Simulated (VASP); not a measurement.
# Which magnetic order does Ba3Mn2O8 take?, part 2 of 2

Wanted: the lowest of several collinear orders of Ba3Mn2O8. The start is a cell from a database of measured crystal structures.

VASP 6.6.1, plane waves and PAW; the level of theory is named at each step.

Still holding for the runs below: The magnetic state follows from one typed start and may not be the lowest.

So far: The structure; Magnetic order, start order ferro.

## 2. Magnetic order, start order ferro (continued)

Level of this step: PBE, DFT+U (Mn d 4 eV), spin-polarised, from parallel moments; plane waves and PAW (Ba_sv, Mn_pv, O) (VASP).

Valence density in the ac plane of the conventional cell at fractional y = 0.010, with atoms of Ba and Mn and O within 0.2 Å of it. It is the smooth field of the valence electrons, not physical close to the nuclei.

Ten steps, logarithmic in the rise over the least value, from '0' (0 e/Å³) to '9' (12 e/Å³), each cell a mean:
```
4542000000001345
2112211000122112
0013332101233210
3221110000011123
4543112443101355
4542125787411345
3210002343100012
8631000000000257
7531000000000246
9842210000112369
7533321001233346
0000100000001000
0011110000112110
8644431001234457
9842210000012268
7631000000000247
7631000000000146
3210013554200023
4542125787411355
4542101232101345
2211110000011112
0012321101222210
3211110000011122
4542000000001355
```
Columns run along a (5.7 Å), rows up along c (21.4 Å), edges of the conventional cell, whose origin can differ from the input's. Atoms in or near the plane, at fractional coordinates: Ba at (0.00, 0.00), Ba at (0.00, 0.21), Ba at (0.00, 0.79), Mn at (0.00, 0.41), Mn at (0.00, 0.59), O at (0.50, 0.23), O at (0.50, 0.77), O at (0.00, 0.33), O at (0.00, 0.67).

The largest moment at the end is 1.87 μB, and the moments of the cell sum to 4.00 μB.

## 3. Magnetic order, start order antiferro

This step: PBE, DFT+U (Mn d 4 eV), spin-polarised, from moments of both signs; plane waves and PAW (Ba_sv, Mn_pv, O) (VASP 6.6.1).

INCAR reads:

```
SYSTEM = Ba3Mn2O8
PREC = Normal
ENCUT = 480
EDIFF = 1E-06
NELM = 150
ISMEAR = -1
SIGMA = 0.05
LREAL = .FALSE.
ALGO = Normal
GGA = PE
NBANDS = 63
ISPIN = 2
MAGMOM = 0 0 0 4.5 -4.5 0 0 0 0 0 0 0 0
LDAU = .TRUE.
LDAUTYPE = 2
LDAUL = -1 2 -1
LDAUU = 0 4 0
LDAUJ = 0 0 0
LDAUPRINT = 1
LASPH = .TRUE.
LMAXMIX = 4
LORBIT = 11
LWAVE = .FALSE.
LCHARG = .TRUE.
KPAR = 4
AMIX = 0.2
BMIX = 1E-04
AMIX_MAG = 0.8
BMIX_MAG = 1E-04
```

POSCAR reads:

```
Ba3Mn2O8
1.0
    2.8553640000      1.6485451740      7.1479433333
   -2.8553640000      1.6485451740      7.1479433333
    0.0000000000     -3.2970903481      7.1479433333
Ba Mn O
3 2 8
Direct
    0.0000000000      0.0000000000      0.0000000000
    0.2069200000      0.2069200000      0.2069200000
    0.7930800000      0.7930800000      0.7930800000
    0.4070800000      0.4070800000      0.4070800000
    0.5929200000      0.5929200000      0.5929200000
    0.7271300000      0.7271300000      0.2418800000
    0.2418800000      0.7271300000      0.7271300000
    0.7271300000      0.2418800000      0.7271300000
    0.7581200000      0.2728700000      0.2728700000
    0.2728700000      0.2728700000      0.7581200000
    0.2728700000      0.7581200000      0.2728700000
    0.3291400000      0.3291400000      0.3291400000
    0.6708600000      0.6708600000      0.6708600000
```

KPOINTS reads:

```
Automatic mesh
0
Gamma
6 6 6
0 0 0
```

The projector-augmented-wave data sets are Ba_sv, Mn_pv and O (PBE family, release 64).

On the command line:

```
$ mpirun -np 4 vasp_std
```

Log:

```text
[... set-up lines as in an earlier step ...]
 entering main loop
       N       E                     dE             d eps       ncg     rms          rms(c)
DAV:   1     0.108763954439E+04    0.10876E+04   -0.52992E+04  8352   0.158E+03
DAV:   2     0.168930204402E+02   -0.10707E+04   -0.10211E+04  9277   0.420E+02
DAV:   3    -0.105819084466E+03   -0.12271E+03   -0.12163E+03  9717   0.153E+02
DAV:   4    -0.110219222622E+03   -0.44001E+01   -0.43774E+01 10936   0.279E+01
DAV:   5    -0.110400502565E+03   -0.18128E+00   -0.18112E+00 12105   0.517E+00    0.671E+01
DAV:   6    -0.848639344186E+02    0.25537E+02   -0.10599E+02 11295   0.665E+01    0.302E+01
DAV:   7    -0.859384291003E+02   -0.10745E+01   -0.23741E+01 10720   0.240E+01    0.249E+01
DAV:   8    -0.858267241924E+02    0.11170E+00   -0.18366E+00 11108   0.102E+01    0.161E+01
DAV:   9    -0.862416749703E+02   -0.41495E+00   -0.17391E+00 10020   0.139E+01    0.888E+00
DAV:  10    -0.858347884287E+02    0.40689E+00   -0.51026E-01  9560   0.865E+00    0.122E+00
DAV:  11    -0.858283144388E+02    0.64740E-02   -0.56522E-02  9883   0.130E+00    0.508E-01
DAV:  12    -0.858286168756E+02   -0.30244E-03   -0.13699E-02 11375   0.573E-01    0.368E-01
DAV:  13    -0.858283739215E+02    0.24295E-03   -0.41577E-03 11513   0.468E-01    0.169E-01
DAV:  14    -0.858284667307E+02   -0.92809E-04   -0.12887E-03  9874   0.177E-01    0.885E-02
DAV:  15    -0.858284983019E+02   -0.31571E-04   -0.22051E-04 10322   0.798E-02    0.565E-02
DAV:  16    -0.858285519271E+02   -0.53625E-04   -0.98869E-05  9613   0.492E-02    0.216E-02
DAV:  17    -0.858285636988E+02   -0.11772E-04   -0.38655E-05  9855   0.265E-02    0.168E-02
DAV:  18    -0.858285641433E+02   -0.44453E-06   -0.80600E-06 10290   0.203E-02
   1 F= -.85828564E+02 E0= -.85828564E+02  d E =-.336047E-08  mag=    -0.0000
```

Wall time 3.3 min (4 MPI ranks of AMD EPYC 7R43, shared host); peak memory 2.6 GiB; 13 min of CPU time.

Parts of OUTCAR (step 3):

```text
The static configuration has the point symmetry D_3d.

 Found     32 irreducible k-points:

   NELECT =     104.0000    total number of electrons

atom =   4  type =  2  l = 2

 onsite density matrix

spin component  1

  0.7108 -0.0000 -0.0000 -0.2243 -0.0000
 -0.0000  0.8025 -0.0000  0.0000 -0.2243
 -0.0000 -0.0000  0.5311  0.0000 -0.0000
 -0.2243  0.0000  0.0000  0.8025  0.0000
 -0.0000 -0.2243 -0.0000  0.0000  0.7108

spin component  2

  0.3367  0.0000  0.0000  0.0987  0.0000
  0.0000  0.2994 -0.0000 -0.0000  0.0987
  0.0000 -0.0000  0.4246 -0.0000 -0.0000
  0.0987 -0.0000 -0.0000  0.2994 -0.0000
  0.0000  0.0987 -0.0000 -0.0000  0.3367

 occupancies and eigenvectors

  o =  0.2176  v =  0.0000  0.0000  0.0000  0.0000  0.0000  0.0000 -0.7699 -0.0000  0.0000  0.6382      0.0000  0.0000  0.0000  0.0000  0.0000  0.0000  0.0000  0.0000  0.0000  0.0000
  o =  0.2176  v =  0.0000  0.0000  0.0000  0.0000  0.0000 -0.6382  0.0000  0.0000  0.7699  0.0000      0.0000  0.0000  0.0000  0.0000  0.0000  0.0000  0.0000  0.0000  0.0000  0.0000
  o =  0.4185  v =  0.0000  0.0000  0.0000  0.0000  0.0000 -0.7699  0.0000 -0.0000 -0.6382 -0.0000      0.0000  0.0000  0.0000  0.0000  0.0000  0.0000  0.0000  0.0000  0.0000  0.0000
  o =  0.4185  v =  0.0000  0.0000  0.0000  0.0000  0.0000  0.0000  0.6382  0.0000  0.0000  0.7699      0.0000  0.0000  0.0000  0.0000  0.0000  0.0000  0.0000  0.0000  0.0000  0.0000
  o =  0.4246  v =  0.0000  0.0000  0.0000  0.0000  0.0000  0.0000 -0.0000  1.0000  0.0000 -0.0000      0.0000  0.0000  0.0000  0.0000  0.0000  0.0000  0.0000  0.0000  0.0000  0.0000
  o =  0.5277  v = -0.7746  0.0000 -0.0000 -0.6324 -0.0000  0.0000  0.0000  0.0000  0.0000  0.0000      0.0000  0.0000  0.0000  0.0000  0.0000  0.0000  0.0000  0.0000  0.0000  0.0000
  o =  0.5277  v =  0.0000  0.6324  0.0000  0.0000  0.7746  0.0000  0.0000  0.0000  0.0000  0.0000      0.0000  0.0000  0.0000  0.0000  0.0000  0.0000  0.0000  0.0000  0.0000  0.0000
  o =  0.5311  v =  0.0000 -0.0000  1.0000  0.0000 -0.0000  0.0000  0.0000  0.0000  0.0000  0.0000      0.0000  0.0000  0.0000  0.0000  0.0000  0.0000  0.0000  0.0000  0.0000  0.0000
  o =  0.9856  v =  0.0000  0.7746  0.0000  0.0000 -0.6324  0.0000  0.0000  0.0000  0.0000  0.0000      0.0000  0.0000  0.0000  0.0000  0.0000  0.0000  0.0000  0.0000  0.0000  0.0000
  o =  0.9856  v =  0.6324  0.0000 -0.0000 -0.7746 -0.0000  0.0000  0.0000  0.0000  0.0000  0.0000      0.0000  0.0000  0.0000  0.0000  0.0000  0.0000  0.0000  0.0000  0.0000  0.0000

atom =   5  type =  2  l = 2

 onsite density matrix

spin component  1

  0.3367  0.0000 -0.0000  0.0987  0.0000
  0.0000  0.2994 -0.0000 -0.0000  0.0987
 -0.0000 -0.0000  0.4246 -0.0000 -0.0000
  0.0987 -0.0000 -0.0000  0.2994 -0.0000
  0.0000  0.0987 -0.0000 -0.0000  0.3367

spin component  2

  0.7108 -0.0000  0.0000 -0.2243 -0.0000
 -0.0000  0.8025 -0.0000  0.0000 -0.2243
  0.0000 -0.0000  0.5311  0.0000 -0.0000
 -0.2243  0.0000  0.0000  0.8025  0.0000
 -0.0000 -0.2243 -0.0000  0.0000  0.7108

 occupancies and eigenvectors

  o =  0.2176  v =  0.0000 -0.7699 -0.0000 -0.0000  0.6382  0.0000  0.0000  0.0000  0.0000  0.0000      0.0000  0.0000  0.0000  0.0000  0.0000  0.0000  0.0000  0.0000  0.0000  0.0000
  o =  0.2176  v = -0.6382  0.0000 -0.0000  0.7699  0.0000  0.0000  0.0000  0.0000  0.0000  0.0000      0.0000  0.0000  0.0000  0.0000  0.0000  0.0000  0.0000  0.0000  0.0000  0.0000
  o =  0.4185  v = -0.7699  0.0000  0.0000 -0.6382 -0.0000  0.0000  0.0000  0.0000  0.0000  0.0000      0.0000  0.0000  0.0000  0.0000  0.0000  0.0000  0.0000  0.0000  0.0000  0.0000
  o =  0.4185  v =  0.0000  0.6382  0.0000  0.0000  0.7699  0.0000  0.0000  0.0000  0.0000  0.0000      0.0000  0.0000  0.0000  0.0000  0.0000  0.0000  0.0000  0.0000  0.0000  0.0000
  o =  0.4246  v =  0.0000 -0.0000  1.0000  0.0000 -0.0000  0.0000  0.0000  0.0000  0.0000  0.0000      0.0000  0.0000  0.0000  0.0000  0.0000  0.0000  0.0000  0.0000  0.0000  0.0000
  o =  0.5277  v =  0.0000  0.0000  0.0000  0.0000  0.0000  0.7746  0.0000  0.0000  0.6324  0.0000      0.0000  0.0000  0.0000  0.0000  0.0000  0.0000  0.0000  0.0000  0.0000  0.0000
  o =  0.5277  v =  0.0000  0.0000  0.0000  0.0000  0.0000  0.0000 -0.6324 -0.0000  0.0000 -0.7746      0.0000  0.0000  0.0000  0.0000  0.0000  0.0000  0.0000  0.0000  0.0000  0.0000
  o =  0.5311  v =  0.0000  0.0000  0.0000  0.0000  0.0000  0.0000 -0.0000  1.0000  0.0000 -0.0000      0.0000  0.0000  0.0000  0.0000  0.0000  0.0000  0.0000  0.0000  0.0000  0.0000
  o =  0.9856  v =  0.0000  0.0000  0.0000  0.0000  0.0000 -0.0000  0.7746  0.0000  0.0000 -0.6324      0.0000  0.0000  0.0000  0.0000  0.0000  0.0000  0.0000  0.0000  0.0000  0.0000
  o =  0.9856  v =  0.0000  0.0000  0.0000  0.0000  0.0000 -0.6324 -0.0000 -0.0000  0.7746  0.0000      0.0000  0.0000  0.0000  0.0000  0.0000  0.0000  0.0000  0.0000  0.0000  0.0000

 E-fermi :   3.1758

 spin component 1
 k-point     1 :       0.0000    0.0000    0.0000
  band No.  band energies     occupation
    ...
     48       0.9759      1.00000
     49       0.9852      1.00000
     50       1.2142      1.00000
     51       2.0079      1.00000
     52       2.0079      1.00000
     53       4.7131      0.00000
     54       4.8084      0.00000
     55       4.8084      0.00000
     56       5.4272      0.00000
     57       5.4272      0.00000
    ...

 k-point     2 :       0.1667    0.0000   -0.0000
  band No.  band energies     occupation
    ...
     48       0.9659      1.00000
     49       1.0024      1.00000
     50       1.1117      1.00000
     51       1.9654      1.00000
     52       2.0651      1.00000
     53       4.6351      0.00000
     54       4.6979      0.00000
     55       4.7688      0.00000
     56       5.3796      0.00000
     57       5.4669      0.00000
    ...

 k-point     3 :       0.3333    0.0000    0.0000
  band No.  band energies     occupation
    ...
     48       0.9431      1.00000
     49       1.0115      1.00000
     50       1.0621      1.00000
     51       1.9052      1.00000
     52       2.1603      1.00000
     53       4.3315      0.00000
     54       4.6486      0.00000
     55       4.6857      0.00000
     56       5.2638      0.00000
     57       5.4527      0.00000
    ...

 k-point     4 :       0.5000    0.0000    0.0000
  band No.  band energies     occupation
    ...
     48       0.9404      1.00000
     49       1.0362      1.00000
     50       1.0638      1.00000
     51       1.8875      1.00000
     52       2.2034      1.00000
     53       4.1855      0.00000
     54       4.6248      0.00000
     55       4.6440      0.00000
     56       5.2068      0.00000
     57       5.3683      0.00000
    ...

  Total        4.7346145      4.7346145      6.1810537      0.0000000     -0.0000000     -0.0000000
  in kB       37.5751326     37.5751326     49.0544505      0.0000000     -0.0000000     -0.0000000
  external PRESSURE =      41.4015719 kB  Pullay stress =       0.0000000 kB

 POSITION                                       TOTAL-FORCE (eV/Angst)
 -----------------------------------------------------------------------------------
      0.00000      0.00000      0.00000        -0.000000      0.000000      0.000000
      0.00000     -0.00000      4.43716        -0.000000      0.000000     -0.006980
      0.00000     -0.00000     17.00667        -0.000000     -0.000000      0.006980
      0.00000     -0.00000      8.72935        -0.000000     -0.000000      0.320910
      0.00000     -0.00000     12.71448        -0.000000      0.000000     -0.320910
      0.00000      1.59991     12.12391        -0.000000      0.237950     -0.096273
     -1.38557     -0.79996     12.12391        -0.206070     -0.118975     -0.096273
      1.38557     -0.79996     12.12391         0.206070     -0.118975     -0.096273
      1.38557      0.79996      9.31992         0.206070      0.118975      0.096273
      0.00000     -1.59991      9.31992        -0.000000     -0.237950      0.096273
     -1.38557      0.79996      9.31992        -0.206070      0.118975      0.096273
      0.00000     -0.00000      7.05802        -0.000000      0.000000     -0.581938
      0.00000     -0.00000     14.38581        -0.000000     -0.000000      0.581938
 -----------------------------------------------------------------------------------
    total drift:                               -0.000000      0.000000      0.000000

  FREE ENERGIE OF THE ION-ELECTRON SYSTEM (eV)
  ---------------------------------------------------
  free  energy   TOTEN  =       -85.8285641433 eV

  energy  without entropy=      -85.8285641400  energy(sigma->0) =      -85.82856414

 total charge
# of ion       s       p       d       tot
------------------------------------------
    1        1.997   5.635   0.245   7.878
    2        2.000   5.635   0.267   7.902
    3        2.000   5.635   0.267   7.902
    4        0.491   6.595   5.206  12.292
    5        0.491   6.595   5.206  12.292
    6        1.581   3.419   0.000   5.000
    7        1.581   3.419   0.000   5.000
    8        1.581   3.419   0.000   5.000
    9        1.581   3.419   0.000   5.000
   10        1.581   3.419   0.000   5.000
   11        1.581   3.419   0.000   5.000
   12        1.585   3.404   0.000   4.989
   13        1.585   3.404   0.000   4.989
--------------------------------------------------
tot         19.636  57.416  11.191  88.243

 magnetization (x)
# of ion       s       p       d       tot
------------------------------------------
    1        0.000   0.000   0.000   0.000
    2       -0.001  -0.003  -0.002  -0.006
    3        0.001   0.003   0.002   0.006
    4        0.008   0.003   1.861   1.871
    5       -0.008  -0.003  -1.861  -1.871
    6       -0.000  -0.009   0.000  -0.009
    7       -0.000  -0.009   0.000  -0.009
    8       -0.000  -0.009   0.000  -0.009
    9        0.000   0.009   0.000   0.009
   10        0.000   0.009   0.000   0.009
   11        0.000   0.009   0.000   0.009
   12       -0.000   0.001   0.000   0.001
   13        0.000  -0.001   0.000  -0.001
--------------------------------------------------
tot          0.000   0.000   0.000   0.000

[... 8 parts as in an earlier step ...]

[... 4 further parts left out ...]
```

Numbers from this step:

```yaml
free_energy_toten: -85.8286 eV
fermi_energy: 3.176 eV
gap_on_the_k_mesh: 1.925 eV
least_direct_gap_on_the_k_mesh: 1.970 eV
```

Spin moment in the PAW sphere by atom:

```tsv
atom	spin moment in the PAW sphere (μB)
Ba1	0.00
Ba2	-0.01
Ba3	0.01
Mn4	1.87
Mn5	-1.87
O6	-0.01
O7	-0.01
O8	-0.01
O9	0.01
O10	0.01
O11	0.01
O12	0.00
O13	0.00
```

Force by atom:

```tsv
atom	x (eV/Å)	y (eV/Å)	z (eV/Å)	size
Ba1	0.000	0.000	0.000	0.000
Ba2	0.000	0.000	-0.007	0.007
Ba3	0.000	0.000	0.007	0.007
Mn4	0.000	0.000	0.321	0.321
Mn5	0.000	0.000	-0.321	0.321
O6	0.000	0.238	-0.096	0.257
O7	-0.206	-0.119	-0.096	0.257
O8	0.206	-0.119	-0.096	0.257
O9	0.206	0.119	0.096	0.257
O10	0.000	-0.238	0.096	0.257
O11	-0.206	0.119	0.096	0.257
O12	0.000	0.000	-0.582	0.582
O13	0.000	0.000	0.582	0.582
```

Spin density in the ac plane of the conventional cell at fractional y = 0.010, with atoms of Ba and Mn and O within 0.2 Å of it.

Ten even steps from '0' (-2.1 e/Å³) to '9' (1.7 e/Å³), each cell a mean:
```
5555555555555555
5555555555555555
5555555555555555
5555555555555555
5555555555555555
5555555555555555
5555555555555555
5555555555555555
5555555555555555
0255555555555541
4455555555555554
5555555555555555
5555555555555555
7655555555555567
9855555555555569
5555555555555555
5555555555555555
5555555555555555
5555555555555555
5555555555555555
5555555555555555
5555555555555555
5555555555555555
5555555555555555
```
Columns run along a (5.7 Å), rows up along c (21.4 Å), edges of the conventional cell, whose origin can differ from the input's. Atoms in or near the plane, at fractional coordinates: Ba at (0.00, 0.00), Ba at (0.00, 0.21), Ba at (0.00, 0.79), Mn at (0.00, 0.41), Mn at (0.00, 0.59), O at (0.50, 0.23), O at (0.50, 0.77), O at (0.00, 0.33), O at (0.00, 0.67).

Valence density in the ac plane of the conventional cell at fractional y = 0.010, with atoms of Ba and Mn and O within 0.2 Å of it. It is the smooth field of the valence electrons, not physical close to the nuclei.

Values in e/Å³, 24 rows by 16 columns, each cell a mean:
```
 1  1  1  0  0  0  0  0  0  0  0  0  0  0  1  1
 0  0  0  0  0  0  0  0  0  0  0  0  0  0  0  0
 0  0  0  0  1  0  0  0  0  0  0  1  1  0  0  0
 0  0  0  0  0  0  0  0  0  0  0  0  0  0  0  0
 1  1  1  0  0  0  0  1  1  1  0  0  0  1  1  1
 1  1  1  0  0  0  1  5  6  3  1  0  0  0  1  1
 0  0  0  0  0  0  0  1  1  0  0  0  0  0  0  0
 5  3  1  0  0  0  0  0  0  0  0  0  0  0  1  4
 3  2  0  0  0  0  0  0  0  0  0  0  0  0  1  2
12  6  1  0  0  0  0  0  0  0  0  0  0  0  2  9
 3  2  1  1  0  0  0  0  0  0  0  0  1  0  1  2
 0  0  0  0  0  0  0  0  0  0  0  0  0  0  0  0
 0  0  0  0  0  0  0  0  0  0  0  0  0  0  0  0
 5  3  1  1  1  0  0  0  0  0  0  1  1  1  1  4
10  5  1  0  0  0  0  0  0  0  0  0  0  0  2  7
 4  2  1  0  0  0  0  0  0  0  0  0  0  0  1  3
 4  2  1  0  0  0  0  0  0  0  0  0  0  0  1  3
 0  0  0  0  0  0  0  1  2  1  0  0  0  0  0  0
 1  1  1  0  0  0  1  4  6  3  1  0  0  1  1  1
 1  1  1  0  0  0  0  0  0  0  0  0  0  1  1  1
 0  0  0  0  0  0  0  0  0  0  0  0  0  0  0  0
 0  0  0  0  0  0  0  0  0  0  0  0  0  0  0  0
 0  0  0  0  0  0  0  0  0  0  0  0  0  0  0  0
 1  1  1  0  0  0  0  0  0  0  0  0  0  1  1  1
```
Columns run along a (5.7 Å), rows up along c (21.4 Å), edges of the conventional cell, whose origin can differ from the input's. Atoms in or near the plane, at fractional coordinates: Ba at (0.00, 0.00), Ba at (0.00, 0.21), Ba at (0.00, 0.79), Mn at (0.00, 0.41), Mn at (0.00, 0.59), O at (0.50, 0.23), O at (0.50, 0.77), O at (0.00, 0.33), O at (0.00, 0.67).

The largest moment at the end is 1.87 μB, and the moments of the cell sum to 0.00 μB.

## 4. Summary

This step: collinear magnetic orders, PBE, DFT+U (Mn d 4 eV); plane waves and PAW (VASP 6.6.1).

This step runs nothing: it gathers the runs above.

This step gave:

| Quantity | Value |
| --- | --- |
| mean moment in the lowest run | 1.871 μB |

Orders, by row:

```tsv
order	signs	energy above the lowest (meV/magnetic atom)	total moment (μB)	mean moment on carriers (μB)	gap on the mesh (eV)	signs at the end, of the atoms given a moment
ferro	++	1.81	4	1.874	1.759	++
antiferro	+-	0	0	1.871	1.925	+-
```

## 5. What came out

```
lowest order                  : antiferro
mean moment in the lowest run : 1.87 μB
```

The lowest run started as antiferro and holds 1.87 μB on average over the atoms that were given a moment; the next state, from ferro, lies 1.8 meV a magnetic atom higher. It ends with the signs +- and a net moment of 0.00 μB a cell: opposed moments that cancel. The cell was not relaxed for each state; their pressures run from 4.1 to 4.2 GPa, which can move the order. Only these collinear orders were tried, and their comparison leaves spin-orbit coupling out.

[Lines on the potential files, build, host, timing and source positions are cut from VASP's logs without a mark.]

[Logs are printed without paths, hosts, clocks, repeated set-up lines and the standing remarks that a program may print on its own settings, such as how far it seeks lower states.]

[Hosts, paths, dates, database ids (printed as entryN), source tags and the programs' standing remarks are cut or masked in the printed files.]

[Runs that stopped without an error message from VASP are left out.]

[In band tables of VASP the shares of atoms and orbitals are scaled to a sum of 1 inside the atoms' spheres.]
